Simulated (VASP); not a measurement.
# Si4N5 (a cell with a defect) in VASP: a series of runs, part 2 of 3

VASP 6.6.1. The steps go on from the part before.

## 3. Single point, PBE

The input, INCAR:

```
SYSTEM = Si4N5
PREC = Accurate
ENCUT = 520
EDIFF = 1E-6
ISMEAR = -1
SIGMA = 0.01
LREAL = .FALSE.
LASPH = .TRUE.
NELM = 120
ALGO = Normal
ISIF = 2
LWAVE = .FALSE.
LCHARG = .FALSE.
GGA = PE
NELECT = 120.0
NBANDS = 80
GGA_COMPAT = .FALSE.
```

The input, KPOINTS:

```
regular mesh
0
G
  1 1 1
  0 0 0
```

The input, POSCAR:

```
Si4N5
1.0
    7.6633883346      0.0000000000      0.0000000000
   -3.8316941673      6.6366889768      0.0000000000
    0.0000000000      0.0000000000      5.8522779955
Si N
12 15
Direct
    0.2399216890      0.8265049326      0.3685495941
    0.4071465994      0.2294860039      0.1276908484
    0.8219306950      0.5897418991      0.1277101661
    0.1716067995      0.4116779254      0.3680506316
    0.5872400577      0.7582076660      0.3677488389
    0.7678091915      0.1753653650      0.1268751473
    0.2391027590      0.8259644617      0.8827928633
    0.3164218627      0.1941873208      0.6267268849
    0.8772977752      0.6799326344      0.6265137031
    0.1724339225      0.4119484371      0.8818602008
    0.5871775158      0.7592259702      0.8815997886
    0.8035344503      0.1209400664      0.6251963743
    0.3333282588      0.6657600929      0.3745661053
    0.6650881718      0.3310638275      0.1342228148
    0.9751407613      0.6752125721      0.3719311425
    0.3090309323      0.9720425397      0.1257814485
    0.6623583804      0.6881583723      0.1244826727
    0.3205435681      0.2962109435      0.3725719543
    0.0265313640      0.3363227711      0.1244816170
    0.7017925374      0.0220031233      0.3711154701
    0.3332662209      0.6659944169      0.8699624493
    0.9733488925      0.6733261362      0.8818414898
    0.2919088987      0.9648173060      0.6261902374
    0.6726133715      0.7045023102      0.6253099462
    0.3241640043      0.2982180380      0.8807911384
    0.0328127518      0.3273958773      0.6252631684
    0.7004686993      0.0243198358      0.8794907626
```

Potentials or basis: VASP PAW PBE potentials, release 64 (Si, N).

The run is started by

```console
$ cat potpaw_PBE.64/Si/POTCAR potpaw_PBE.64/N/POTCAR > POTCAR
$ mpirun -np 1 vasp_gam > vasp.out
```

OUTCAR:

```text
SYSTEM = Si4N5
   PREC = Accurate
   ENCUT = 520
   EDIFF = 1E-6
   ISMEAR = -1
   LREAL = .FALSE.
   LASPH = .TRUE.
   NELM = 120
   ISIF = 2
   GGA = PE
   NELECT = 120.0

 ion  position               nearest neighbor table
   1  0.240  0.827  0.369-  13 1.71  16 1.72  15 1.76  23 1.77   7 2.84   9 2.85   4 2.95   5 2.96
                             8 2.99   7 3.01   2 3.03   3 3.12
   2  0.407  0.229  0.128-  16 1.72  14 1.73  18 1.76  25 1.76   8 2.98   3 2.99   6 2.99   8 2.99
                             1 3.03   7 3.05   4 3.12  10 3.13
   3  0.822  0.590  0.128-  17 1.73  14 1.73  15 1.76  22 1.76   9 2.98   6 2.99   2 2.99   9 2.99
                             5 3.03  11 3.06   1 3.12   7 3.12
   4  0.172  0.412  0.368-  13 1.71  19 1.72  18 1.76  26 1.77  10 2.85   8 2.85   1 2.95   5 2.96
                            12 2.98  10 3.01   6 3.04   2 3.12
   5  0.587  0.758  0.368-  13 1.71  17 1.72  20 1.76  24 1.77  11 2.85  12 2.85   4 2.96   1 2.96
                             9 2.99  11 3.01   3 3.03   6 3.11
   6  0.768  0.175  0.127-  14 1.73  19 1.73  20 1.76  27 1.76  12 2.98   3 2.99   2 2.99  12 3.00
                             4 3.04  10 3.06   5 3.11  11 3.12
   7  0.239  0.826  0.883-  21 1.71  16 1.72  23 1.77  22 1.77   1 2.84   9 2.84  10 2.95  11 2.96
                             8 2.98   1 3.01   2 3.05   3 3.12
[... 250 lines left out ...]
      6      -9.4873      2.00000
[... 64 lines left out ...]
     71      11.8483      0.00000
     72      11.9811      0.00000
 [bands above 72 left out]

------------------------ aborting loop because EDIFF is reached ----------------------------------------

  FORCE on cell =-STRESS in cart. coord.  units (eV):
  Direction    XX          YY          ZZ          XY          YZ          ZX
  --------------------------------------------------------------------------------------
  -------------------------------------------------------------------------------------
  Total      -26.6850056    -26.1334726    -13.5041501     -0.2127318     -0.1000478     -0.2304540
  in kB     -143.6417325   -140.6729056    -72.6909916     -1.1451059     -0.5385435     -1.2405025
  external PRESSURE =    -119.0018766 kB  Pullay stress =       0.0000000 kB

 VOLUME and BASIS-vectors are now :
 -----------------------------------------------------------------------------
  energy-cutoff  :      520.00
  volume of cell :      297.64
      direct lattice vectors                 reciprocal lattice vectors
     7.663388335  0.000000000  0.000000000     0.130490581  0.075338772  0.000000000
    -3.831694167  6.636688977  0.000000000     0.000000000  0.150677545  0.000000000
     0.000000000  0.000000000  5.852277995     0.000000000  0.000000000  0.170873633

 POSITION                                       TOTAL-FORCE (eV/Angst)
 -----------------------------------------------------------------------------------
     -1.32830      5.48526      2.15685        -0.108787      0.196970      0.184857
      2.24080      1.52303      0.74728        -0.362775      0.116620     -0.054379
      4.03906      3.91393      0.74740         0.159659      0.173771     -0.071307
     -0.26233      2.73218      2.15393        -0.218902     -0.163968      0.130885
      1.59503      5.03199      2.15217         0.281466     -0.180469      0.179982
      5.21207      1.16385      0.74251         0.207898     -0.163988     -0.125169
[... 19 lines left out ...]
     -1.00302      2.17282      3.65921         0.559228     -0.167241     -0.009667
      5.27478      0.16140      5.14702         0.231719      0.431680     -0.347975
 -----------------------------------------------------------------------------------
    total drift:                                0.000120     -0.000816     -0.000140

  FREE ENERGIE OF THE ION-ELECTRON SYSTEM (eV)
  ---------------------------------------------------
  free  energy   TOTEN  =      -234.2433820525 eV

  energy  without entropy=     -234.2433820525  energy(sigma->0) =     -234.24338205
```

stdout:

```text
POSCAR found type information on POSCAR SiN
 POSCAR found :  2 types and      27 ions
 scaLAPACK will be used
 -----------------------------------------------------------------------------
|                                                                             |
|                                                                             |
|     You have a (more or less) 'large supercell' and for larger cells it     |
|     might be more efficient to use real-space projection operators.         |
|     Therefore, try LREAL= Auto in the INCAR file.                           |
|     Mind: For very accurate calculation, you might also keep the            |
|     reciprocal projection scheme (i.e. LREAL=.FALSE.).                      |
|                                                                             |
 -----------------------------------------------------------------------------

 LDA part: xc-table for (Slater+PW92), standard interpolation
 POSCAR, INCAR and KPOINTS ok, starting setup
 FFT: planning ... GRIDC
 FFT: planning ... GRID_SOFT
 FFT: planning ... GRID
 WAVECAR not read
 entering main loop
 the old and the new charge density differ
 old charge density:   123.00000 new  120.00000
    0.410E+01
```

It took 39 s on 1 thread of Intel Xeon 6975P-C (Granite Rapids), shared host; peak memory 0.37 GiB.

What came out:

| Item | Value |
| --- | --- |
| Free energy | -234.2434 eV |
| Largest force | 0.758 eV/Å |

Forces on the atoms (eV/Å):
```
Si  -0.109  0.197  0.185
Si  -0.363  0.117 -0.054
Si   0.160  0.174 -0.071
Si  -0.219 -0.164  0.131
Si   0.281 -0.180  0.180
Si   0.208 -0.164 -0.125
Si  -0.101  0.195 -0.101
Si  -0.208  0.356  0.010
Si   0.469  0.020  0.037
Si  -0.204 -0.173 -0.118
Si   0.288 -0.147 -0.117
Si  -0.090 -0.233  0.045
N   -0.017 -0.011  0.084
N    0.071  0.073 -0.158
N   -0.514  0.035  0.528
N    0.138 -0.512 -0.045
N   -0.448  0.137  0.030
N    0.301 -0.447  0.361
N    0.221  0.220  0.062
N    0.242  0.565  0.445
N   -0.029 -0.008  0.105
N   -0.413  0.071 -0.585
N   -0.318 -0.534 -0.039
N   -0.358  0.584 -0.030
N    0.223 -0.436 -0.401
N    0.559 -0.167 -0.010
N    0.232  0.432 -0.348
```

Caveat: the k points lie up to 1.07 Å⁻¹ apart; the cell carries a net charge on a neutralising background, which shifts energy and pressure; the cell is charged against a uniform background, so pressure and absolute levels hang on convention.

## 4. Single point, PBE

The input, INCAR:

```
SYSTEM = Si4N5
PREC = Accurate ; ENCUT = 520
EDIFF = 1E-6 ; ISMEAR = 0
SIGMA = 0.01 ; LREAL = .FALSE.
LASPH = .TRUE. ; NELM = 120
ALGO = Normal ; ISIF = 2
LWAVE = .FALSE. ; LCHARG = .FALSE.
GGA = PE ; NBANDS = 80
NELECT = 122.0 ; GGA_COMPAT = .FALSE.
```

The input, KPOINTS:

```
Automatic mesh
0
Gamma
  1 1 1
  0.25 0.25 0.25
```

The input, POSCAR:

```
Si4N5
1.0
    7.6633883341      0.0000000029      0.0000000000
   -3.8316941696      6.6366889750      0.0000000000
    0.0000000000      0.0000000000      5.8522780000
Si N
12 15
Direct
    0.2302299544      0.8229169472      0.3745387005
    0.4037319765      0.2276700148      0.1271241812
    0.8218327638      0.5937714133      0.1269873455
    0.1748181779      0.4062650557      0.3749663083
    0.5918790585      0.7687660643      0.3741254761
    0.7694937927      0.1755372370      0.1263808012
    0.2297959512      0.8226776430      0.8761918368
    0.4027939693      0.2283633575      0.6265422728
    0.8277517425      0.5991365164      0.6260259427
    0.1754658772      0.4067746485      0.8752522857
    0.5920991747      0.7697987555      0.8753372292
    0.7664610997      0.1751536931      0.6250204433
    0.3326817545      0.6657029167      0.3728571314
    0.6650098493      0.3325269905      0.1297703993
    0.9669955164      0.6650382252      0.3745935230
    0.2939470018      0.9670803111      0.1256012874
    0.6721167985      0.7056201785      0.1245285855
    0.3324987771      0.3002301143      0.3781750079
    0.0319809264      0.3270788418      0.1246253159
    0.6965327844      0.0315509994      0.3771062918
    0.3328631020      0.6662200761      0.8718590347
    0.9659145687      0.6636022045      0.8787441418
    0.2985449751      0.9680855038      0.6258636971
    0.6699126727      0.6997005916      0.6255079068
    0.3361616451      0.3029061312      0.8756941617
    0.0280528071      0.3308514013      0.6255600316
    0.6951441834      0.0334385811      0.8746967486
```

The run is started by

```console
$ cat potpaw_PBE.64/Si/POTCAR potpaw_PBE.64/N/POTCAR > POTCAR
$ mpirun -np 1 vasp_std > vasp.out
```

It took 4.3 min on 1 thread of Intel Xeon 6975P-C (Granite Rapids), shared host; peak memory 0.44 GiB.

The run converged. Its results:

* Free energy: -224.1449 eV
* Largest force: 0.379 eV/Å

Forces on the atoms (eV/Å):
```
Si   0.071 -0.025 -0.021
Si  -0.067  0.144 -0.015
Si  -0.090 -0.041 -0.060
Si   0.002 -0.017  0.022
Si   0.060 -0.032  0.072
Si   0.084  0.034 -0.044
Si   0.030 -0.046  0.097
Si  -0.011  0.004  0.011
Si   0.100 -0.039  0.073
Si   0.075 -0.035 -0.016
Si   0.036  0.022 -0.011
Si   0.113  0.058  0.101
N   -0.068  0.019  0.084
N    0.044  0.026 -0.052
N   -0.033 -0.032  0.260
N    0.025 -0.118 -0.018
N   -0.010 -0.009  0.071
N    0.067  0.035 -0.227
N   -0.099 -0.093  0.088
N   -0.059  0.139 -0.223
N   -0.062 -0.010  0.091
N    0.060  0.045 -0.371
N   -0.016  0.065 -0.039
N   -0.126  0.035 -0.075
N   -0.120 -0.024  0.111
N   -0.039 -0.034 -0.048
N    0.033 -0.072  0.138
```

Levels at points of the mesh, in eV from the Fermi level:
```csv
k point,band 59,band 60,band 61,band 62,band 63,band 64
"(0.25, 0.25, 0.25)",-0.52,-0.24,-0.11,3.00,3.17,4.87
```

Caveat: the k points lie up to 1.07 Å⁻¹ apart; the cell carries a net charge on a neutralising background, which shifts energy and pressure; the cell is charged against a uniform background, so pressure and absolute levels hang on convention.

(Continued in part 3 of 3.)
